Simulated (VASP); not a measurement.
# YIr2 (Fd-3m) in VASP: single point with r2SCAN

Aim: the single point of YIr2 with r2SCAN.

Everything below comes from runs of VASP 6.6.1. Logs are shortened: lines on timing, memory, paths and dates and some standing lists are left out, and cuts for length are marked.

**1. The cell of the first run**

It takes space group Fd-3m (No. 227, cubic). Conventional cell: a = 7.539 Å, b = 7.539 Å, c = 7.539 Å, α = 90.00°, β = 90.00°, γ = 90.00°. Y (site symmetry -43m) has 12 Ir at 3.13 Å and 4 Y at 3.26 Å within 4.1 Å. Within 3.5 Å of Ir (site symmetry -3m) lie 6 Ir at 2.67 Å and 6 Y at 3.13 Å.

**2. Single point, r2SCAN**

Contents of POSCAR:

```
YIr2
1.0
    0.0000000000      3.7696206445      3.7696206445
    3.7696206445      0.0000000000      3.7696206445
    3.7696206445      3.7696206445      0.0000000000
Y Ir
2 4
Direct
    0.5000000000      0.5000000000      0.5000000000
    0.7500000000      0.7500000000      0.7500000000
    0.1250000000      0.1250000000      0.1250000000
    0.6250000000      0.1250000000      0.1250000000
    0.1250000000      0.1250000000      0.6250000000
    0.1250000000      0.6250000000      0.1250000000
```

Contents of INCAR.step1:

```
SYSTEM = YIr2
PREC = Accurate ; ENCUT = 520
ISMEAR = 0 ; SIGMA = 0.1
LREAL = .False. ; LASPH = .True.
NELM = 100 ; NBANDS = 38
GGA = PE ; ALGO = Normal
EDIFF = 1E-4 ; LWAVE = .True.
LCHARG = .False.
```

Contents of INCAR.step2:

```
SYSTEM = YIr2
PREC = Accurate ; ENCUT = 520
EDIFF = 1E-7 ; ISMEAR = 0
SIGMA = 0.1 ; LREAL = .False.
LASPH = .True. ; NELM = 100
ALGO = Normal ; ISIF = 2
LWAVE = .False. ; LCHARG = .True.
METAGGA = R2SCAN ; LMIXTAU = .True.
LELF = .True. ; LVHAR = .True.
NBANDS = 38 ; ISTART = 1
```

Contents of KPOINTS:

```
Automatic mesh
0
Gamma
  8 8 8
  0 0 0
```

Potentials or basis: VASP PAW PBE potentials, release 64 (Y_sv, Ir).

On the command line:

```
$ cat potpaw_PBE.64/Y_sv/POTCAR potpaw_PBE.64/Ir/POTCAR > POTCAR
$ cp INCAR.step1 INCAR
$ mpirun -np 1 vasp_std > vasp.out
$ cp INCAR.step2 INCAR
$ mpirun -np 1 vasp_std > vasp.out
```

OUTCAR:

```text
SYSTEM = YIr2
   PREC = Accurate
   ENCUT = 520
   EDIFF = 1E-7
   ISMEAR = 0
   LREAL = .False.
   LASPH = .True.
   NELM = 100
   ISIF = 2
   METAGGA = R2SCAN
   ISTART = 1

 ion  position               nearest neighbor table
   1  0.500  0.500  0.500-   3 3.13   3 3.13   4 3.13   5 3.13   6 3.13   3 3.13   6 3.13   4 3.13
                             6 3.13   5 3.13   4 3.13   5 3.13   2 3.26   2 3.26   2 3.26   2 3.26
   2  0.750  0.750  0.750-   4 3.13   5 3.13   6 3.13   3 3.13   3 3.13   3 3.13   4 3.13   4 3.13
                             5 3.13   6 3.13   5 3.13   6 3.13   1 3.26   1 3.26   1 3.26   1 3.26
   3  0.125  0.125  0.125-   4 2.67   5 2.67   6 2.67   5 2.67   6 2.67   4 2.67   1 3.13   2 3.13
                             1 3.13   2 3.13   1 3.13   2 3.13
   4  0.625  0.125  0.125-   3 2.67   5 2.67   6 2.67   3 2.67   5 2.67   6 2.67   1 3.13   2 3.13
                             2 3.13   1 3.13   2 3.13   1 3.13
   5  0.125  0.125  0.625-   3 2.67   3 2.67   4 2.67   6 2.67   6 2.67   4 2.67   1 3.13   2 3.13
                             1 3.13   2 3.13   1 3.13   2 3.13
   6  0.125  0.625  0.125-   3 2.67   5 2.67   3 2.67   4 2.67   5 2.67   4 2.67   1 3.13   2 3.13
                             1 3.13   2 3.13   1 3.13   2 3.13

  LATTYP: Found a face centered cubic cell.
 ALAT       =     7.5392412890

  Lattice vectors:

 A1 = (   0.0000000000,   3.7696206445,   3.7696206445)
 A2 = (   3.7696206445,   0.0000000000,   3.7696206445)
 A3 = (   3.7696206445,   3.7696206445,   0.0000000000)

Analysis of symmetry for initial positions (statically):
=====================================================================
 Subroutine PRICEL returns:
 Original cell was already a primitive cell.

 Routine SETGRP: Setting up the symmetry group for a
 face centered cubic supercell.

 Subroutine GETGRP returns: Found 48 space group operations
 (whereof 24 operations were pure point group operations)
 out of a pool of 48 trial point group operations.

The static configuration has the point symmetry T_d .
 The point group associated with its full space group is O_h .

Analysis of symmetry for dynamics (positions and initial velocities):
=====================================================================
 Subroutine PRICEL returns:
 Original cell was already a primitive cell.

 Routine SETGRP: Setting up the symmetry group for a
 face centered cubic supercell.

 Subroutine GETGRP returns: Found 48 space group operations
 (whereof 24 operations were pure point group operations)
 out of a pool of 48 trial point group operations.

The dynamic configuration has the point symmetry T_d .
[... 108 lines left out ...]
   EDIFF  = 0.1E-06   stopping-criterion for ELM
   LREAL  =      F    real-space projection
   EDIFFG = 0.1E-05   stopping-criterion for IOM
   NSW    =      0    number of steps for IOM
   IBRION =     -1    ionic relax: 0-MD 1-quasi-New 2-CG
   NFREE  =      0    steps in history (QN), initial steepest desc. (CG)
   ISIF   =      2    stress and relaxation
   ISYM   =      2    0-nonsym 1-usesym 2-fastsym
   POTIM  = 0.5000    time-step for ionic-motion
   TEBEG  =    0.0;   TEEND  =   0.0 temperature during run
   PSTRESS=    0.0 pullay stress
   NELECT =      58.0000    total number of electrons
   NUPDOWN=      -1.0000    fix difference up-down
   EMIN   =  10.00;   EMAX   =-10.00  energy-range for DOS
   EFERMI =   0.00;   METHOD = LEGACY
   ISMEAR =     0;   SIGMA  =   0.10  broadening in eV -4-tet -1-fermi 0-gaus
   EFERMI_NEDOS =   21; number of points for ismear=-14 and -15
   IALGO  =     38    algorithm
   IMIX   =      4    mixing-type and parameters
     AMIX     =   0.40;   BMIX     =  1.00
     AMIX_MAG =   1.60;   BMIX_MAG =  1.00
  volume/ion in A,a.u.               =      17.86       120.49
  Fermi-wavevector in a.u.,A,eV,Ry     =   1.334268  2.521402 24.222071  1.780272
  Thomas-Fermi vector in A             =   2.463063
   LORBIT       =      0    0 simple, 1 ext, 2 COOP (PROOUT), +10 PAW based schemes
   METAGGA = R2SCAN    functional components
   LHFCALC =     F    Hartree Fock is set to
   AEXX    =    0.0000 exact exchange contribution
   IVDW    =     0    specifies the selected vdW correction
   LEPSILON=     F    determine dielectric tensor
   LRPA    =     F    only Hartree local field effects (RPA)
 non-spin polarized calculation
 Gauss-broadening in eV      SIGMA  =   0.10
  energy-cutoff  :      520.00
  volume of cell :      107.13
 maximum number of plane-waves:      2894
   NGX = 19   NGY = 19   NGZ = 19

 number of electron      58.0000003 magnetization

 Free energy of the ion-electron system (eV)
  ---------------------------------------------------
  ext. energy  EPLUGINS =         0.00000000
  ---------------------------------------------------
  free energy    TOTEN  =      -255.45117658 eV

  energy without entropy =     -255.43832025  energy(sigma->0) =     -255.44474842

 E-fermi :   7.1259     XC(G=0): -13.3658

 val. band max:        7.1103679451   @ k =   0.0000   0.0000   0.0000
 cond. band min:       7.1531567920   @ k =   0.1250   0.1250   0.0000
 fundamental gap:      0.0427888469
 Fermi energy:         7.1258598712

 k-point     1 :       0.0000    0.0000    0.0000
  band No.  band energies     occupation
      1     -36.7774      2.00000
      2     -36.6387      2.00000
      3     -16.3121      2.00000
      4     -16.3121      2.00000
      5     -16.3121      2.00000
      6     -15.9430      2.00000
[... 973 lines left out ...]
     37      10.6306      0.00000
     38      10.9395      0.00000

 [... further k-points ...]
[... 5 lines left out ...]
  --------------------------------------------------------------------------------------
  -------------------------------------------------------------------------------------
  Total        0.5109434      0.5109434      0.5109434      0.0000000      0.0000000     -0.0000000
  in kB        7.6411795      7.6411795      7.6411795      0.0000000      0.0000000     -0.0000000
  external PRESSURE =       7.6411795 kB  Pullay stress =       0.0000000 kB

 VOLUME and BASIS-vectors are now :
 -----------------------------------------------------------------------------
  energy-cutoff  :      520.00
  volume of cell :      107.13
      direct lattice vectors                 reciprocal lattice vectors
     0.000000000  3.769620644  3.769620644    -0.132639342  0.132639342  0.132639342
     3.769620644  0.000000000  3.769620644     0.132639342 -0.132639342  0.132639342
     3.769620644  3.769620644  0.000000000     0.132639342  0.132639342 -0.132639342

 POSITION                                       TOTAL-FORCE (eV/Angst)
 -----------------------------------------------------------------------------------
      3.76962      3.76962      3.76962         0.000000      0.000000      0.000000
      5.65443      5.65443      5.65443        -0.000000     -0.000000     -0.000000
      0.94241      0.94241      0.94241        -0.000000     -0.000000     -0.000000
      0.94241      2.82722      2.82722        -0.000000     -0.000000     -0.000000
      2.82722      2.82722      0.94241        -0.000000     -0.000000     -0.000000
      2.82722      0.94241      2.82722        -0.000000     -0.000000     -0.000000
 -----------------------------------------------------------------------------------
    total drift:                               -0.000000     -0.000000      0.000000

  FREE ENERGIE OF THE ION-ELECTRON SYSTEM (eV)
  ---------------------------------------------------
  free  energy   TOTEN  =      -255.4511765845 eV

  energy  without entropy=     -255.4383202475  energy(sigma->0) =     -255.44474842
```

OSZICAR.step1:

```text
N       E                     dE             d eps       ncg     rms          rms(c)
DAV:   1     0.543713504498E+03    0.54371E+03   -0.26676E+04  2204   0.153E+03
DAV:   2    -0.112543540863E+02   -0.55497E+03   -0.53408E+03  2210   0.469E+02
DAV:   3    -0.525311028369E+02   -0.41277E+02   -0.39242E+02  3390   0.110E+02
DAV:   4    -0.557168374337E+02   -0.31857E+01   -0.31613E+01  3560   0.255E+01
DAV:   5    -0.557722417103E+02   -0.55404E-01   -0.55388E-01  2898   0.291E+00    0.585E+01
DAV:   6    -0.538528508935E+02    0.19194E+01   -0.58367E+00  2780   0.171E+01    0.265E+01
DAV:   7    -0.534793863534E+02    0.37346E+00   -0.32095E+00  3298   0.832E+00    0.198E+01
DAV:   8    -0.531582286759E+02    0.32116E+00   -0.15787E+00  3268   0.818E+00    0.463E+00
DAV:   9    -0.531568807735E+02    0.13479E-02   -0.82707E-02  2800   0.199E+00    0.144E+00
DAV:  10    -0.531529585536E+02    0.39222E-02   -0.14612E-02  3004   0.502E-01    0.204E-01
DAV:  11    -0.531531142110E+02   -0.15566E-03   -0.14965E-03  2840   0.252E-01    0.253E-01
DAV:  12    -0.531530733804E+02    0.40831E-04   -0.73219E-05  1578   0.622E-02
   1 F= -.53153073E+02 E0= -.53146215E+02  d E =-.137170E-01
```

It took 16 min on 1 thread of Intel Xeon 8259CL, shared host; peak memory 0.33 GiB.

Results:

| Property | Result |
| --- | --- |
| Free energy | -255.4512 eV |
| Pressure | 0.8 GPa |
| Band gap on the k mesh | zero (bands 29 and 30 overlap by 0.59 eV) |

Caveat: the PAW data sets were made with another functional, which shifts forces and pressure a little; spin-orbit coupling is left out, which moves the levels of the heavy elements.
